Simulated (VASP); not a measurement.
# HfO2: what each functional gives, and what it costs, part 2 of 3

Aim: the band gap of HfO2 at many levels of theory on one cell, with the cost of each. The start is a cell from a database of measured crystal structures.

VASP 6.6.1, plane waves and PAW; the level of theory is named at each step.

So far, least gap on mesh and path (eV): step 2 (bands, level LDA, k 3×3×3) 3.93; step 3 (bands, level PBEsol, k 3×3×3) 4.01; step 4 (bands, level PBE, k 3×3×3) 4.11; step 5 (bands, level r2SCAN, k 3×3×3) 4.62.

## Step 6: Bands with TB-mBJ, k 3×3×3

This step: TB-mBJ; plane waves and PAW (Hf_pv, O) (VASP 6.6.1).

TB-mBJ is a local potential fitted to gaps: it costs far less than a hybrid but gives no energy.

The input, INCAR:

```
SYSTEM = HfO2
PREC = Accurate
ENCUT = 520
EDIFF = 1E-06
NELM = 150
ISMEAR = 0
SIGMA = 0.02
LREAL = .FALSE.
ALGO = Normal
METAGGA = MBJ
LASPH = .TRUE.
NBANDS = 72
LORBIT = 11
LWAVE = .FALSE.
LCHARG = .FALSE.
KPAR = 2
NCORE = 4
```

The input, POSCAR:

```
HfO2
1.0
    5.1180000000      0.0000000000      0.0000000000
    0.0000000000      5.1857000000      0.0000000000
   -0.8586630598      0.0000000000      5.2138671406
Hf O
4 8
Direct
    0.2755000000      0.0397000000      0.2080000000
    0.7245000000      0.5397000000      0.2920000000
    0.7245000000      0.9603000000      0.7920000000
    0.2755000000      0.4603000000      0.7080000000
    0.4487000000      0.7581000000      0.4801000000
    0.5513000000      0.2581000000      0.0199000000
    0.5513000000      0.2419000000      0.5199000000
    0.4487000000      0.7419000000      0.9801000000
    0.0742000000      0.3316000000      0.3467000000
    0.9258000000      0.8316000000      0.1533000000
    0.9258000000      0.6684000000      0.6533000000
    0.0742000000      0.1684000000      0.8467000000
```

The input, KPOINTS:

```
Automatic mesh
0
Gamma
3 3 3
0 0 0
```

The input, KPOINTS_OPT:

```
Line mode
12
Line-mode
Reciprocal
  0.00000000   0.00000000   0.00000000 GAMMA
  0.00000000   0.00000000   0.50000000 Y

  0.00000000   0.00000000   0.50000000 Y
 -0.43273102   0.00000000   0.57260065 H

 -0.43273102   0.00000000   0.57260065 H
 -0.50000000   0.00000000   0.50000000 C

 -0.50000000   0.00000000   0.50000000 C
 -0.50000000   0.50000000   0.50000000 E

 -0.50000000   0.50000000   0.50000000 E
 -0.56726898   0.50000000   0.42739935 M1

 -0.56726898   0.50000000   0.42739935 M1
 -0.50000000   0.50000000   0.00000000 A

 -0.50000000   0.50000000   0.00000000 A
 -0.50000000   0.00000000   0.00000000 X

 -0.50000000   0.00000000   0.00000000 X
 -0.56726898   0.00000000   0.42739935 H1

 -0.43273102   0.50000000   0.57260065 M
  0.00000000   0.50000000   0.50000000 D

  0.00000000   0.50000000   0.50000000 D
  0.00000000   0.50000000   0.00000000 Z

  0.00000000   0.00000000   0.50000000 Y
  0.00000000   0.50000000   0.50000000 D
```

Potentials, in the order of the species: Hf_pv and O (PBE family, release 64).

Run with:

```sh
$ mpirun -np 8 vasp_std
```

Wall time 4.4 min (8 MPI ranks of Intel Xeon Platinum 8259CL at 2.50GHz (Skylake/Cascade Lake), shared host); peak memory 1.6 GiB; 28 min of CPU time.

This functional is a potential without an energy, so its energies, forces and stress mean nothing and are not read.

The electronic bands at the labelled points (eV, zero at the valence-band top; v1 is the highest filled band, c1 the lowest empty one):

```csv
point,v4,v3,v2,v1,c1,c2,c3,c4
Γ,-0.60,-0.57,-0.26,0.00,6.28,6.64,6.88,7.09
0.55 of the way,-0.74,-0.63,-0.43,-0.24,6.33,6.56,6.63,7.04
Y,-0.89,-0.89,-0.46,-0.46,6.41,6.41,6.77,6.77
0.45 of the way,-0.95,-0.76,-0.46,-0.41,6.17,6.38,6.74,6.88
H,-1.07,-0.71,-0.63,-0.33,5.97,6.17,6.96,7.02
0.45 of the way,-1.04,-0.82,-0.55,-0.39,6.01,6.12,6.99,7.02
C,-0.95,-0.95,-0.46,-0.46,6.06,6.06,7.01,7.01
0.45 of the way,-0.87,-0.87,-0.57,-0.57,6.10,6.10,6.98,6.98
E,-1.02,-1.02,-0.72,-0.72,6.26,6.26,6.88,6.88
0.45 of the way,-1.02,-1.02,-0.72,-0.72,6.26,6.26,6.89,6.89
M1,-1.02,-1.02,-0.70,-0.70,6.27,6.27,6.91,6.91
0.45 of the way,-1.05,-1.05,-0.65,-0.65,6.32,6.32,6.90,6.90
A,-0.95,-0.95,-0.56,-0.56,6.35,6.35,6.86,6.86
0.45 of the way,-0.91,-0.69,-0.60,-0.32,6.04,6.32,6.84,7.05
X,-0.76,-0.55,-0.49,-0.07,5.74,6.72,6.75,6.81
0.45 of the way,-0.86,-0.84,-0.53,-0.06,5.79,6.50,6.80,6.99
H1,-1.07,-0.71,-0.63,-0.33,5.97,6.17,6.96,7.02
jump to M,-1.02,-1.02,-0.70,-0.70,6.27,6.27,6.91,6.91
0.45 of the way,-0.95,-0.95,-0.64,-0.64,6.33,6.33,7.01,7.01
D,-0.83,-0.83,-0.67,-0.67,6.55,6.55,6.80,6.80
0.45 of the way,-0.80,-0.80,-0.56,-0.56,6.59,6.59,6.92,6.92
Z,-0.76,-0.76,-0.47,-0.47,6.63,6.63,7.10,7.10
jump to Y,-0.89,-0.89,-0.46,-0.46,6.41,6.41,6.77,6.77
0.45 of the way,-0.80,-0.80,-0.56,-0.56,6.46,6.46,6.86,6.86
D,-0.83,-0.83,-0.67,-0.67,6.55,6.55,6.80,6.80
```

Of the projections kept (Hf, O), the largest for each band there, as a share of the weight inside these atoms' spheres; weight between the spheres isn't counted:

```
point      v4      v3      v2      v1       c1       c2       c3       c4
    Γ  O 0.90  O 0.94  O 0.92  O 1.00  Hf 0.97  Hf 0.98  Hf 0.89  Hf 0.91
    Y  O 0.87  O 0.87  O 0.94  O 0.94  Hf 0.90  Hf 0.90  Hf 0.96  Hf 0.96
    H  O 0.86  O 0.92  O 0.91  O 0.95  Hf 0.92  Hf 0.92  Hf 0.90  Hf 0.89
    C  O 0.89  O 0.89  O 0.93  O 0.93  Hf 0.92  Hf 0.92  Hf 0.88  Hf 0.88
    E  O 0.86  O 0.86  O 0.88  O 0.88  Hf 0.90  Hf 0.90  Hf 0.94  Hf 0.94
   M1  O 0.86  O 0.86  O 0.89  O 0.89  Hf 0.90  Hf 0.90  Hf 0.94  Hf 0.94
```

The gap is 5.74 eV, indirect, from Γ to X. Against LDA that is +1.80 eV; this run took 1.9 times the core time.

## Step 7: Bands with AM05, k 3×3×3

This step: AM05; plane waves and PAW (Hf_pv, O) (VASP 6.6.1).

AM05 is built from the electron gas and the surface model, and does well on lattice constants.

The input, INCAR:

```
SYSTEM = HfO2
PREC = Accurate
ENCUT = 520
EDIFF = 1E-06
NELM = 100
ISMEAR = 0
SIGMA = 0.02
LREAL = .FALSE.
ALGO = Normal
GGA = AM
NBANDS = 72
LASPH = .TRUE.
LORBIT = 11
LWAVE = .FALSE.
LCHARG = .FALSE.
KPAR = 2
NCORE = 4
```

POSCAR is that of step 6.

KPOINTS is that of step 6.

KPOINTS_OPT is that of step 6.

Run with:

```sh
$ mpirun -np 8 vasp_std
```

Wall time 2.3 min (8 MPI ranks); peak memory 1.6 GiB.

The electronic bands at the labelled points (eV, zero at the valence-band top; v1 is the highest filled band, c1 the lowest empty one):

```
          point     v4     v3     v2     v1    c1    c2    c3    c4
              Γ  -0.54  -0.52  -0.17   0.00  4.48  5.02  5.23  5.43
0.55 of the way  -0.75  -0.61  -0.38  -0.26  4.59  4.90  5.03  5.44
              Y  -0.81  -0.81  -0.49  -0.49  4.74  4.74  5.15  5.15
0.45 of the way  -0.91  -0.77  -0.52  -0.37  4.47  4.71  5.12  5.30
              H  -1.06  -0.75  -0.64  -0.35  4.27  4.47  5.39  5.51
0.45 of the way  -1.04  -0.85  -0.59  -0.42  4.31  4.42  5.44  5.52
              C  -0.97  -0.97  -0.50  -0.50  4.36  4.36  5.49  5.49
0.45 of the way  -0.85  -0.85  -0.61  -0.61  4.38  4.38  5.39  5.39
              E  -1.04  -1.04  -0.74  -0.74  4.54  4.54  5.23  5.23
0.45 of the way  -1.03  -1.03  -0.74  -0.74  4.54  4.54  5.24  5.24
             M1  -1.03  -1.03  -0.71  -0.71  4.56  4.56  5.26  5.26
0.45 of the way  -1.05  -1.05  -0.69  -0.69  4.67  4.67  5.24  5.24
              A  -0.89  -0.89  -0.58  -0.58  4.77  4.77  5.21  5.21
0.45 of the way  -0.95  -0.65  -0.64  -0.38  4.41  4.70  5.20  5.43
              X  -0.69  -0.57  -0.49  -0.09  4.04  5.09  5.17  5.22
0.45 of the way  -0.84  -0.84  -0.52  -0.05  4.10  4.84  5.19  5.41
             H1  -1.06  -0.75  -0.64  -0.35  4.27  4.47  5.39  5.51
      jump to M  -1.03  -1.03  -0.71  -0.71  4.56  4.56  5.26  5.26
0.45 of the way  -0.95  -0.95  -0.64  -0.64  4.64  4.64  5.34  5.34
              D  -0.91  -0.91  -0.63  -0.63  4.91  4.91  5.07  5.07
0.45 of the way  -0.79  -0.79  -0.54  -0.54  4.99  4.99  5.22  5.22
              Z  -0.80  -0.80  -0.42  -0.42  5.03  5.03  5.52  5.52
      jump to Y  -0.81  -0.81  -0.49  -0.49  4.74  4.74  5.15  5.15
0.45 of the way  -0.79  -0.79  -0.59  -0.59  4.79  4.79  5.24  5.24
              D  -0.91  -0.91  -0.63  -0.63  4.91  4.91  5.07  5.07
```

Of the projections kept (Hf, O), the largest for each band there, as a share of the weight inside these atoms' spheres; weight between the spheres isn't counted:

```csv
point,v4,v3,v2,v1,c1,c2,c3,c4
Γ,O 0.92,O 0.88,O 0.92,O 1.00,Hf 0.95,Hf 0.98,Hf 0.85,Hf 0.90
Y,O 0.84,O 0.84,O 0.93,O 0.93,Hf 0.84,Hf 0.84,Hf 0.94,Hf 0.94
H,O 0.85,O 0.94,O 0.86,O 0.93,Hf 0.88,Hf 0.88,Hf 0.85,Hf 0.85
C,O 0.88,O 0.88,O 0.91,O 0.91,Hf 0.88,Hf 0.88,Hf 0.83,Hf 0.83
E,O 0.83,O 0.83,O 0.86,O 0.86,Hf 0.85,Hf 0.85,Hf 0.91,Hf 0.91
M1,O 0.83,O 0.83,O 0.87,O 0.87,Hf 0.85,Hf 0.85,Hf 0.91,Hf 0.91
```

The gap is 4.04 eV, indirect, from Γ to X. Against LDA that is +0.11 eV; the cost is about the same.

## Step 8: Bands with BLYP, k 3×3×3

This step: BLYP; plane waves and PAW (Hf_pv, O) (VASP 6.6.1).

BLYP comes from molecular chemistry and underbinds dense solids.

INCAR, as its differences from that of step 7:

```diff
@@ -9,3 +9,7 @@
 ALGO = Normal
-GGA = AM
+GGA = B5
+ALDAX = 1
+AGGAX = 1
+AGGAC = 1
+ALDAC = 0
 NBANDS = 72
```

POSCAR is that of step 7.

KPOINTS is that of step 7.

KPOINTS_OPT is that of step 7.

Run with:

```sh
$ mpirun -np 8 vasp_std
```

It took 2.3 min on 8 MPI ranks; peak memory 1.6 GiB; 15 min of CPU time.

At this level the cell is under a pressure of 9.6 GPa, so at these settings it is away from equilibrium.

Electronic bands along the path, in eV, zero at the valence-band top; v1 is the highest filled band, c1 the lowest empty one:

```
          point     v4     v3     v2     v1    c1    c2    c3    c4
              Γ  -0.55  -0.52  -0.17   0.00  4.57  5.10  5.28  5.51
0.55 of the way  -0.73  -0.60  -0.38  -0.25  4.66  4.97  5.11  5.50
              Y  -0.80  -0.80  -0.48  -0.48  4.80  4.80  5.23  5.23
0.45 of the way  -0.90  -0.76  -0.51  -0.36  4.55  4.80  5.18  5.37
              H  -1.05  -0.74  -0.63  -0.34  4.37  4.57  5.45  5.59
0.45 of the way  -1.03  -0.83  -0.58  -0.40  4.41  4.52  5.51  5.60
              C  -0.95  -0.95  -0.49  -0.49  4.46  4.46  5.56  5.56
0.45 of the way  -0.83  -0.83  -0.60  -0.60  4.49  4.49  5.47  5.47
              E  -1.02  -1.02  -0.72  -0.72  4.63  4.63  5.32  5.32
0.45 of the way  -1.01  -1.01  -0.72  -0.72  4.63  4.63  5.33  5.33
             M1  -1.00  -1.00  -0.70  -0.70  4.65  4.65  5.35  5.35
0.45 of the way  -1.03  -1.03  -0.68  -0.68  4.76  4.76  5.32  5.32
              A  -0.88  -0.88  -0.57  -0.57  4.86  4.86  5.29  5.29
0.45 of the way  -0.93  -0.64  -0.63  -0.37  4.51  4.80  5.28  5.51
              X  -0.68  -0.57  -0.48  -0.09  4.16  5.17  5.25  5.32
0.45 of the way  -0.83  -0.83  -0.51  -0.05  4.21  4.93  5.27  5.48
             H1  -1.05  -0.74  -0.63  -0.34  4.37  4.57  5.45  5.59
      jump to M  -1.00  -1.00  -0.70  -0.70  4.65  4.65  5.35  5.35
0.45 of the way  -0.93  -0.93  -0.63  -0.63  4.73  4.73  5.41  5.41
              D  -0.90  -0.90  -0.62  -0.62  5.00  5.00  5.13  5.13
0.45 of the way  -0.78  -0.78  -0.53  -0.53  5.07  5.07  5.28  5.28
              Z  -0.79  -0.79  -0.42  -0.42  5.12  5.12  5.58  5.58
      jump to Y  -0.80  -0.80  -0.48  -0.48  4.80  4.80  5.23  5.23
0.45 of the way  -0.78  -0.78  -0.58  -0.58  4.85  4.85  5.31  5.31
              D  -0.90  -0.90  -0.62  -0.62  5.00  5.00  5.13  5.13
```

Of the projections kept (Hf, O), the largest for each band there, as a share of the weight inside these atoms' spheres; weight between the spheres isn't counted:

```
point      v4      v3      v2      v1       c1       c2       c3       c4
    Γ  O 0.92  O 0.89  O 0.92  O 1.00  Hf 0.95  Hf 0.98  Hf 0.86  Hf 0.91
    Y  O 0.85  O 0.85  O 0.93  O 0.93  Hf 0.85  Hf 0.85  Hf 0.95  Hf 0.95
    H  O 0.85  O 0.94  O 0.87  O 0.94  Hf 0.88  Hf 0.89  Hf 0.85  Hf 0.85
    C  O 0.88  O 0.88  O 0.91  O 0.91  Hf 0.89  Hf 0.89  Hf 0.83  Hf 0.83
    E  O 0.84  O 0.84  O 0.87  O 0.87  Hf 0.86  Hf 0.86  Hf 0.92  Hf 0.92
   M1  O 0.84  O 0.84  O 0.88  O 0.88  Hf 0.86  Hf 0.86  Hf 0.92  Hf 0.92
```

The gap is 4.16 eV, indirect, from Γ to X. Against LDA that is +0.23 eV; the cost is about the same.

## Step 9: Starting orbitals for the hybrid

This step: PBE; plane waves and PAW (Hf_pv, O) (VASP 6.6.1).

A hybrid converges badly from random orbitals, so a cheap semilocal run writes a WAVECAR on the same mesh first.

The input, INCAR:

```
SYSTEM = HfO2
PREC = Accurate
ENCUT = 520
EDIFF = 1E-05
NELM = 100
ISMEAR = 0
SIGMA = 0.02
LREAL = .FALSE.
ALGO = Normal
GGA = PE
NBANDS = 56
LASPH = .TRUE.
LORBIT = 11
LWAVE = .TRUE.
LCHARG = .FALSE.
KPAR = 2
NCORE = 4
```

POSCAR is that of step 8.

KPOINTS is that of step 8.

Run with:

```sh
$ mpirun -np 8 vasp_std
```

Wall time 15 s (8 MPI ranks); peak memory 1.3 GiB.

The gap is read on the k-mesh alone, so it is an upper bound where the band edges lie off the mesh, and a coarse mesh can show a gap where there is none.

A gap read on the k-mesh alone can miss the band edges.

This step gave:

* bands: 56
* free energy (TOTEN): -122.0271 eV
* Fermi energy: 3.174 eV
* pressure: 2.666 GPa
* conduction bottom at k: 0.3333, 0, 0
* least direct gap at k: 0.3333, 0, 0
* gap on the k-mesh: 4.261 eV
* least direct gap on the k-mesh: 4.327 eV

Force by atom:

```
atom  x (eV/Å)  y (eV/Å)  z (eV/Å)   size
 Hf1     0.160     0.018     0.031  0.164
 Hf2    -0.160     0.018    -0.031  0.164
 Hf3    -0.160    -0.018    -0.031  0.164
 Hf4     0.160    -0.018     0.031  0.164
  O5    -0.114    -0.032    -0.079  0.143
  O6     0.114    -0.032     0.079  0.143
  O7     0.114     0.032     0.079  0.143
  O8    -0.114     0.032    -0.079  0.143
  O9    -0.404     0.181    -0.117  0.458
 O10     0.404     0.181     0.117  0.458
 O11     0.404    -0.181     0.117  0.458
 O12    -0.404    -0.181    -0.117  0.458
```

## Step 10: Bands with HSE06, k 3×3×3

This step: HSE06; plane waves and PAW (Hf_pv, O) (VASP 6.6.1).

HSE06 mixes in a quarter of exact exchange at short range, at far higher cost; in semiconductors this cures much of the gap error, while metals seldom gain.

The input, INCAR:

```
SYSTEM = HfO2
PREC = Accurate
ENCUT = 520
EDIFF = 1E-06
NELM = 100
ISMEAR = 0
SIGMA = 0.02
LREAL = .FALSE.
ALGO = Normal
LHFCALC = .TRUE.
AEXX = 0.25
GGA = PE
HFSCREEN = 0.2
LASPH = .TRUE.
NBANDS = 56
PRECFOCK = Fast
LORBIT = 11
LWAVE = .FALSE.
LCHARG = .FALSE.
KPAR = 2
```

POSCAR is that of step 9.

KPOINTS is that of step 9.

KPOINTS_OPT, as its differences from that of step 8:

```diff
@@ -1,3 +1,3 @@
 Line mode
-12
+6
 Line-mode
```

The WAVECAR or CHGCAR of an earlier step is read.

Run with:

```sh
$ mpirun -np 8 vasp_std
```

The job ended after 85 min (8 MPI ranks; peak memory 3.1 GiB).

Electronic bands along the path, in eV, zero at the valence-band top; v1 is the highest filled band, c1 the lowest empty one:

```csv
point,v4,v3,v2,v1,c1,c2,c3,c4
Γ,-0.57,-0.56,-0.19,0.00,6.14,6.77,6.94,7.21
0.60 of the way,-0.79,-0.66,-0.46,-0.31,6.27,6.57,6.78,7.17
Y,-0.90,-0.90,-0.52,-0.52,6.42,6.42,6.91,6.91
0.40 of the way,-0.98,-0.85,-0.57,-0.40,6.18,6.44,6.81,7.03
H,-1.15,-0.79,-0.70,-0.38,5.94,6.16,7.12,7.24
0.40 of the way,-1.13,-0.88,-0.65,-0.44,5.97,6.11,7.17,7.25
C,-1.04,-1.04,-0.54,-0.54,6.03,6.03,7.22,7.22
0.40 of the way,-0.94,-0.94,-0.62,-0.62,6.05,6.05,7.12,7.12
E,-1.10,-1.10,-0.80,-0.80,6.21,6.21,6.95,6.95
0.40 of the way,-1.10,-1.10,-0.79,-0.79,6.21,6.21,6.95,6.95
M1,-1.10,-1.10,-0.76,-0.76,6.23,6.23,6.98,6.98
0.40 of the way,-1.14,-1.14,-0.74,-0.74,6.32,6.32,6.96,6.96
A,-0.97,-0.97,-0.63,-0.63,6.42,6.42,6.94,6.94
0.40 of the way,-1.06,-0.74,-0.68,-0.44,6.12,6.37,6.91,7.19
X,-0.76,-0.59,-0.52,-0.09,5.69,6.82,6.89,6.95
0.60 of the way,-1.01,-0.89,-0.60,-0.11,5.79,6.43,6.99,7.12
H1,-1.15,-0.79,-0.70,-0.38,5.94,6.16,7.12,7.24
jump to M,-1.10,-1.10,-0.76,-0.76,6.23,6.23,6.98,6.98
0.40 of the way,-1.05,-1.05,-0.68,-0.68,6.31,6.31,7.09,7.09
D,-0.98,-0.98,-0.68,-0.68,6.63,6.63,6.79,6.79
0.40 of the way,-0.85,-0.85,-0.60,-0.60,6.68,6.68,6.92,6.92
Z,-0.85,-0.85,-0.47,-0.47,6.74,6.74,7.27,7.27
jump to Y,-0.90,-0.90,-0.52,-0.52,6.42,6.42,6.91,6.91
0.40 of the way,-0.86,-0.86,-0.61,-0.61,6.46,6.46,6.99,6.99
D,-0.98,-0.98,-0.68,-0.68,6.63,6.63,6.79,6.79
```

Of the projections kept (Hf, O), the largest for each band there, as a share of the weight inside these atoms' spheres; weight between the spheres isn't counted:

```csv
point,v4,v3,v2,v1,c1,c2,c3,c4
Γ,O 0.92,O 0.88,O 0.92,O 1.00,Hf 0.95,Hf 0.98,Hf 0.86,Hf 0.91
Y,O 0.84,O 0.84,O 0.93,O 0.93,Hf 0.86,Hf 0.86,Hf 0.95,Hf 0.95
H,O 0.86,O 0.94,O 0.87,O 0.94,Hf 0.89,Hf 0.90,Hf 0.87,Hf 0.86
C,O 0.88,O 0.88,O 0.92,O 0.92,Hf 0.90,Hf 0.90,Hf 0.85,Hf 0.85
E,O 0.84,O 0.84,O 0.87,O 0.87,Hf 0.88,Hf 0.88,Hf 0.93,Hf 0.93
M1,O 0.84,O 0.84,O 0.88,O 0.88,Hf 0.87,Hf 0.87,Hf 0.93,Hf 0.93
```

The gap is 5.69 eV, indirect, from Γ to X. Against LDA that is +1.76 eV; this run took 38 times the core time, on fewer points of the path.

## Step 11: Bands with PBE + SOC

This step: PBE, spin-orbit coupling; plane waves and PAW (Hf_pv, O) (VASP 6.6.1).

Spin-orbit coupling needs spinors and the noncollinear program, where each band holds one electron.

The input, INCAR:

```
SYSTEM = HfO2
PREC = Accurate
ENCUT = 520
EDIFF = 1E-06
NELM = 100
ISMEAR = 0
SIGMA = 0.02
LREAL = .FALSE.
ALGO = Normal
GGA = PE
LNONCOLLINEAR = .TRUE.
MAGMOM = 0 0 0 0 0 0 0 0 0 0 0 0 0 0 0 0 0 0 0 0 0 0 0 0 0 0 0 0 0 0 0 0 0 0 0 0
NBANDS = 112
GGA_COMPAT = .FALSE.
LASPH = .TRUE.
LSORBIT = .TRUE.
LMAXMIX = 4
LORBIT = 11
LWAVE = .FALSE.
LCHARG = .FALSE.
KPAR = 8
```

POSCAR is that of step 10.

The input, KPOINTS:

```
Automatic mesh
0
Gamma
4 4 4
0 0 0
```

KPOINTS_OPT, as its differences from that of step 10:

```diff
@@ -1,3 +1,3 @@
 Line mode
-6
+12
 Line-mode
```

Run with:

```sh
$ mpirun -np 8 vasp_ncl
```

The job ended after 11 min (8 MPI ranks; peak memory 11 GiB; 1.5 h of CPU time).

At this level the cell is under a pressure of 2.8 GPa, so at these settings it is away from equilibrium.

Electronic bands along the path, in eV, zero at the valence-band top; v1 is the highest filled band, c1 the lowest empty one:

```
          point     v4     v3     v2     v1    c1    c2    c3    c4
              Γ  -0.15  -0.15   0.00   0.00  4.52  4.52  5.06  5.06
0.55 of the way  -0.36  -0.36  -0.26  -0.26  4.62  4.62  4.92  4.92
              Y  -0.48  -0.48  -0.48  -0.48  4.76  4.76  4.76  4.76
0.45 of the way  -0.51  -0.51  -0.35  -0.35  4.50  4.50  4.75  4.75
              H  -0.62  -0.62  -0.34  -0.34  4.31  4.31  4.51  4.51
0.45 of the way  -0.58  -0.58  -0.41  -0.41  4.35  4.35  4.46  4.46
              C  -0.49  -0.49  -0.49  -0.49  4.40  4.40  4.40  4.40
0.45 of the way  -0.61  -0.61  -0.59  -0.59  4.40  4.40  4.44  4.44
              E  -0.75  -0.75  -0.68  -0.68  4.55  4.55  4.59  4.59
0.45 of the way  -0.74  -0.74  -0.67  -0.67  4.56  4.56  4.59  4.59
             M1  -0.72  -0.72  -0.66  -0.66  4.57  4.57  4.61  4.61
0.45 of the way  -0.69  -0.69  -0.66  -0.66  4.69  4.69  4.72  4.72
              A  -0.57  -0.57  -0.57  -0.57  4.79  4.79  4.79  4.79
0.45 of the way  -0.62  -0.62  -0.38  -0.38  4.44  4.44  4.74  4.74
              X  -0.47  -0.47  -0.09  -0.09  4.09  4.09  5.11  5.11
0.45 of the way  -0.51  -0.51  -0.05  -0.05  4.14  4.14  4.88  4.88
             H1  -0.62  -0.62  -0.34  -0.34  4.31  4.31  4.51  4.51
      jump to M  -0.72  -0.72  -0.66  -0.66  4.57  4.57  4.61  4.61
0.45 of the way  -0.64  -0.64  -0.59  -0.59  4.67  4.67  4.68  4.68
              D  -0.63  -0.63  -0.58  -0.58  4.92  4.92  4.97  4.97
0.45 of the way  -0.54  -0.54  -0.50  -0.50  5.00  5.00  5.03  5.03
              Z  -0.41  -0.41  -0.41  -0.41  5.06  5.06  5.06  5.06
      jump to Y  -0.48  -0.48  -0.48  -0.48  4.76  4.76  4.76  4.76
0.45 of the way  -0.57  -0.57  -0.56  -0.56  4.78  4.78  4.84  4.84
              D  -0.63  -0.63  -0.58  -0.58  4.92  4.92  4.97  4.97
```

Of the projections kept (Hf, O), the largest for each band there, as a share of the weight inside these atoms' spheres; weight between the spheres isn't counted:

```csv
point,v4,v3,v2,v1,c1,c2,c3,c4
Γ,O 0.92,O 0.92,O 1.00,O 1.00,Hf 0.94,Hf 0.94,Hf 0.98,Hf 0.98
Y,O 0.93,O 0.93,O 0.93,O 0.93,Hf 0.85,Hf 0.85,Hf 0.85,Hf 0.85
H,O 0.86,O 0.86,O 0.93,O 0.93,Hf 0.88,Hf 0.88,Hf 0.89,Hf 0.89
C,O 0.91,O 0.91,O 0.91,O 0.91,Hf 0.88,Hf 0.88,Hf 0.88,Hf 0.88
E,O 0.87,O 0.87,O 0.87,O 0.87,Hf 0.85,Hf 0.85,Hf 0.86,Hf 0.86
M1,O 0.87,O 0.87,O 0.88,O 0.88,Hf 0.85,Hf 0.85,Hf 0.86,Hf 0.86
```

The gap is 4.09 eV, indirect, from Γ to X. Against PBE that is -0.02 eV, on another mesh; this run took 5.4 times the core time.

(Part 2 of 3 ends here.)

[Lines on the potential files, build, host, timing and source positions are cut from VASP's logs without a mark.]

[Logs are printed without paths, hosts, clocks, repeated set-up lines and the standing remarks that a program may print on its own settings, such as how far it seeks lower states.]

[Hosts, paths, dates, database ids (printed as entryN), source tags and the programs' standing remarks are cut or masked in the printed files.]

[A measured line is paired with the nearest computed mode of its activity, which favours agreement.]

[In band tables of VASP the shares of atoms and orbitals are scaled to a sum of 1 inside the atoms' spheres.]
